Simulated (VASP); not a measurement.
# MgCd5 (P-62m) in VASP: single point with r2SCAN

Aim: the single point of MgCd5 with r2SCAN.

All numbers are computed with VASP 6.6.1; they aren't measurements. Logs are shortened: lines on timing, memory, paths and dates and some standing lists are left out, and cuts for length are marked.

### Step 1. The cell of the first run

It takes space group P-62m (No. 189, hexagonal). The conventional cell has a = 5.183 Å, b = 5.183 Å, c = 5.564 Å, α = 90.00°, β = 90.00°, γ = 120.00°. Within 3.9 Å of Mg (site symmetry -62m) lie 12 Cd at 2.99 to 3.27 Å. Within 3.9 Å of Cd (site symmetry m2m) lie 10 Cd at 2.98 to 3.28 Å and 2 Mg at 3.27 Å. Cd (site symmetry -6) has 3 Mg at 2.99 Å and 9 Cd at 2.99 to 3.28 Å within 3.9 Å.

### Step 2. Single point, r2SCAN

File POSCAR:

```
MgCd5
1.0
    5.1834240000      0.0000000000      0.0000000000
   -2.5917120000      4.4889768626      0.0000000000
    0.0000000000      0.0000000000      5.5643600000
Mg Cd
1 5
Direct
    0.0000000000      0.0000000000      0.5000000000
    0.0000000000      0.3317660000      0.0000000000
    0.6682340000      0.6682340000      0.0000000000
    0.3317660000      0.0000000000      0.0000000000
    0.6666670000      0.3333330000      0.5000000000
    0.3333330000      0.6666670000      0.5000000000
```

File INCAR.step1:

```
SYSTEM = MgCd5
PREC = Accurate ; ENCUT = 520
ISMEAR = 1 ; SIGMA = 0.15
LREAL = .False. ; LASPH = .True.
NELM = 60 ; NBANDS = 40
GGA = PE ; ALGO = Normal
EDIFF = 1E-4 ; LWAVE = .True.
LCHARG = .False.
```

File INCAR.step2:

```
SYSTEM = MgCd5
PREC = Accurate ; ENCUT = 520
EDIFF = 1E-6 ; ISMEAR = 1
SIGMA = 0.15 ; LREAL = .False.
LASPH = .True. ; NELM = 60
ALGO = Normal ; ISIF = 2
LWAVE = .False. ; LCHARG = .True.
METAGGA = R2SCAN ; LMIXTAU = .True.
LELF = .True. ; LVHAR = .True.
NBANDS = 40 ; ISTART = 1
```

File KPOINTS:

```
Automatic mesh
0
Gamma
  5 5 4
  0 0 0
```

Potentials or basis: VASP PAW PBE potentials, release 64 (Mg, Cd).

On the command line:

```sh
> cat potpaw_PBE.64/Mg/POTCAR potpaw_PBE.64/Cd/POTCAR > POTCAR
> cp INCAR.step1 INCAR
> mpirun -np 1 vasp_std > vasp.out
> cp INCAR.step2 INCAR
> mpirun -np 1 vasp_std > vasp.out
```

OUTCAR:

```text
SYSTEM = MgCd5
   PREC = Accurate
   ENCUT = 520
   EDIFF = 1E-6
   ISMEAR = 1
   LREAL = .False.
   LASPH = .True.
   NELM = 60
   ISIF = 2
   METAGGA = R2SCAN
   ISTART = 1

 ion  position               nearest neighbor table
   1  0.000  0.000  0.500-   5 2.99   6 2.99   5 2.99   6 2.99   5 2.99   6 2.99   4 3.27   4 3.27
                             3 3.27   3 3.27   2 3.27   2 3.27
   2  0.000  0.332  0.000-   4 2.98   3 2.98   4 3.00   3 3.00   3 3.00   4 3.00   1 3.27   1 3.27
                             5 3.28   5 3.28   6 3.28   6 3.28
   3  0.668  0.668  0.000-   4 2.98   2 2.98   4 3.00   2 3.00   2 3.00   4 3.00   1 3.27   1 3.27
                             6 3.28   6 3.28   5 3.28   5 3.28
   4  0.332  0.000  0.000-   2 2.98   3 2.98   3 3.00   2 3.00   2 3.00   3 3.00   1 3.27   1 3.27
                             6 3.28   6 3.28   5 3.28   5 3.28
   5  0.667  0.333  0.500-   1 2.99   6 2.99   6 2.99   1 2.99   1 2.99   6 2.99   2 3.28   2 3.28
                             4 3.28   4 3.28   3 3.28   3 3.28
   6  0.333  0.667  0.500-   1 2.99   5 2.99   5 2.99   1 2.99   1 2.99   5 2.99   4 3.28   4 3.28
                             2 3.28   2 3.28   3 3.28   3 3.28

  LATTYP: Found a hexagonal cell.
 ALAT       =     5.1834240000
 C/A-ratio  =     1.0734911904

  Lattice vectors:

 A1 = (   5.1834240000,   0.0000000000,   0.0000000000)
 A2 = (  -2.5917120000,   4.4889768626,   0.0000000000)
 A3 = (   0.0000000000,   0.0000000000,   5.5643600000)

Analysis of symmetry for initial positions (statically):
=====================================================================
 Subroutine PRICEL returns:
 Original cell was already a primitive cell.

 Routine SETGRP: Setting up the symmetry group for a
 hexagonal supercell.

 Subroutine GETGRP returns: Found 12 space group operations
 (whereof 12 operations were pure point group operations)
 out of a pool of 24 trial point group operations.

The static configuration has the point symmetry D_3h.

Analysis of symmetry for dynamics (positions and initial velocities):
=====================================================================
 Subroutine PRICEL returns:
 Original cell was already a primitive cell.

 Routine SETGRP: Setting up the symmetry group for a
 hexagonal supercell.

 Subroutine GETGRP returns: Found 12 space group operations
 (whereof 12 operations were pure point group operations)
 out of a pool of 24 trial point group operations.

The dynamic configuration has the point symmetry D_3h.

 Subroutine INISYM returns: Found 12 space group operations
[... 98 lines left out ...]
   NSW    =      0    number of steps for IOM
   IBRION =     -1    ionic relax: 0-MD 1-quasi-New 2-CG
   NFREE  =      0    steps in history (QN), initial steepest desc. (CG)
   ISIF   =      2    stress and relaxation
   ISYM   =      2    0-nonsym 1-usesym 2-fastsym
   POTIM  = 0.5000    time-step for ionic-motion
   TEBEG  =    0.0;   TEEND  =   0.0 temperature during run
   PSTRESS=    0.0 pullay stress
   NELECT =      62.0000    total number of electrons
   NUPDOWN=      -1.0000    fix difference up-down
   EMIN   =  10.00;   EMAX   =-10.00  energy-range for DOS
   EFERMI =   0.00;   METHOD = LEGACY
   ISMEAR =     1;   SIGMA  =   0.15  broadening in eV -4-tet -1-fermi 0-gaus
   EFERMI_NEDOS =   21; number of points for ismear=-14 and -15
   IALGO  =     38    algorithm
   IMIX   =      4    mixing-type and parameters
     AMIX     =   0.40;   BMIX     =  1.00
     AMIX_MAG =   1.60;   BMIX_MAG =  1.00
  volume/ion in A,a.u.               =      21.58       145.62
  Fermi-wavevector in a.u.,A,eV,Ry     =   1.280793  2.420348 22.319416  1.640431
  Thomas-Fermi vector in A             =   2.413200
   LORBIT       =      0    0 simple, 1 ext, 2 COOP (PROOUT), +10 PAW based schemes
   METAGGA = R2SCAN    functional components
   LHFCALC =     F    Hartree Fock is set to
   AEXX    =    0.0000 exact exchange contribution
   IVDW    =     0    specifies the selected vdW correction
   LEPSILON=     F    determine dielectric tensor
   LRPA    =     F    only Hartree local field effects (RPA)
 non-spin polarized calculation
 Methfessel and Paxton  Order N= 1 SIGMA  =   0.15
  energy-cutoff  :      520.00
  volume of cell :      129.47
 maximum number of plane-waves:      3537
 NGX is ok and might be reduce to    40
   NGX = 19   NGY = 19   NGZ = 21

 number of electron      62.0000016 magnetization

 Free energy of the ion-electron system (eV)
  ---------------------------------------------------
  ext. energy  EPLUGINS =         0.00000000
  ---------------------------------------------------
  free energy    TOTEN  =      -104.85524653 eV

  energy without entropy =     -104.84525008  energy(sigma->0) =     -104.85191438

 E-fermi :   2.9998     XC(G=0): -11.4206

 val. band max:        2.9873776585   @ k =   0.4000   0.2000   0.0000
 cond. band min:       3.0128341986   @ k =   0.4000   0.2000   0.0000
 fundamental gap:      0.0254565401
 Fermi energy:         2.9998451079

 k-point     1 :       0.0000    0.0000    0.0000
  band No.  band energies     occupation
      1      -7.2583      2.00000
      2      -6.9117      2.00000
      3      -6.9117      2.00000
      4      -6.8562      2.00000
      5      -6.6914      2.00000
      6      -6.6913      2.00000
[... 634 lines left out ...]
     39       9.5708      0.00000
     40       9.6025      0.00000

------------------------ aborting loop because EDIFF is reached ----------------------------------------

  FORCE on cell =-STRESS in cart. coord.  units (eV):
  Direction    XX          YY          ZZ          XY          YZ          ZX
  --------------------------------------------------------------------------------------
  -------------------------------------------------------------------------------------
  Total        0.6573996      0.6573996     -0.9542949      0.0000000     -0.0000000      0.0000000
  in kB        8.1350585      8.1350585    -11.8090201      0.0000000     -0.0000000      0.0000000
  external PRESSURE =       1.4870323 kB  Pullay stress =       0.0000000 kB

 VOLUME and BASIS-vectors are now :
 -----------------------------------------------------------------------------
  energy-cutoff  :      520.00
  volume of cell :      129.47
      direct lattice vectors                 reciprocal lattice vectors
     5.183424000  0.000000000  0.000000000     0.192922670  0.111383956  0.000000000
    -2.591712000  4.488976863  0.000000000     0.000000000  0.222767911  0.000000000
     0.000000000  0.000000000  5.564360000     0.000000000  0.000000000  0.179715187

 POSITION                                       TOTAL-FORCE (eV/Angst)
 -----------------------------------------------------------------------------------
      0.00000      0.00000      2.78218        -0.000000     -0.000000      0.000000
     -0.85984      1.48929      0.00000        -0.043845      0.075941      0.000000
      1.73187      2.99969      0.00000        -0.043845     -0.075941     -0.000000
      1.71968      0.00000      0.00000         0.087689     -0.000000      0.000000
      2.59171      1.49632      2.78218        -0.000000     -0.000000      0.000000
     -0.00000      2.99265      2.78218         0.000000     -0.000000      0.000000
 -----------------------------------------------------------------------------------
    total drift:                               -0.000011     -0.000019      0.000000

  FREE ENERGIE OF THE ION-ELECTRON SYSTEM (eV)
  ---------------------------------------------------
  free  energy   TOTEN  =      -104.8552465269 eV

  energy  without entropy=     -104.8452500811  energy(sigma->0) =     -104.85191438
```

OUTCAR.step1:

```text
SYSTEM = MgCd5
   PREC = Accurate
   ENCUT = 520
   ISMEAR = 1
   LREAL = .False.
   LASPH = .True.
[... 877 lines left out ...]
      1.71968      0.00000      0.00000         0.075724     -0.000000      0.000000
      2.59171      1.49632      2.78218         0.000000      0.000000      0.000000
     -0.00000      2.99265      2.78218         0.000000      0.000000      0.000000
 -----------------------------------------------------------------------------------
    total drift:                               -0.000000     -0.000000      0.000000

  FREE ENERGIE OF THE ION-ELECTRON SYSTEM (eV)
  ---------------------------------------------------
  free  energy   TOTEN  =        -5.4713681032 eV

  energy  without entropy=       -5.4643270429  energy(sigma->0) =       -5.46902108
```

OSZICAR.step1:

```text
N       E                     dE             d eps       ncg     rms          rms(c)
DAV:   1     0.487898875488E+03    0.48790E+03   -0.32228E+04  1200   0.152E+03
DAV:   2     0.917149787789E+01   -0.47873E+03   -0.46149E+03  1272   0.406E+02
DAV:   3    -0.575431409375E+01   -0.14926E+02   -0.14835E+02  1384   0.813E+01
DAV:   4    -0.580136520538E+01   -0.47051E-01   -0.47046E-01  1208   0.417E+00
DAV:   5    -0.580155544057E+01   -0.19024E-03   -0.19023E-03  1408   0.248E-01    0.666E+00
DAV:   6    -0.548713848252E+01    0.31442E+00   -0.96049E-01  1320   0.818E+00    0.557E+00
DAV:   7    -0.547269789119E+01    0.14441E-01   -0.76720E-02  1264   0.176E+00    0.300E+00
DAV:   8    -0.547127979045E+01    0.14181E-02   -0.95832E-03  1240   0.851E-01    0.135E-01
DAV:   9    -0.547136810315E+01   -0.88313E-04   -0.26755E-04  1152   0.177E-01
   1 F= -.54713681E+01 E0= -.54690211E+01  d E =-.704106E-02
```

Run time: 3.3 min. Hardware: 1 thread of AMD EPYC 7R13 (Zen 3), shared host; peak memory 0.26 GiB.

Results:

```
Free energy            : -104.8552 eV
Pressure               : 0.1 GPa
Largest force          : 0.088 eV/Å
Band gap on the k mesh : zero (bands 31 and 32 overlap by 1.48 eV)
```

Forces in eV/Å, atoms in the order of the input:
```
Mg   0.000  0.000  0.000
Cd  -0.044  0.076  0.000
Cd  -0.044 -0.076  0.000
Cd   0.088  0.000  0.000
Cd   0.000  0.000  0.000
Cd   0.000  0.000  0.000
```

Caveat: the PAW data sets were made with another functional, which shifts forces and pressure a little.
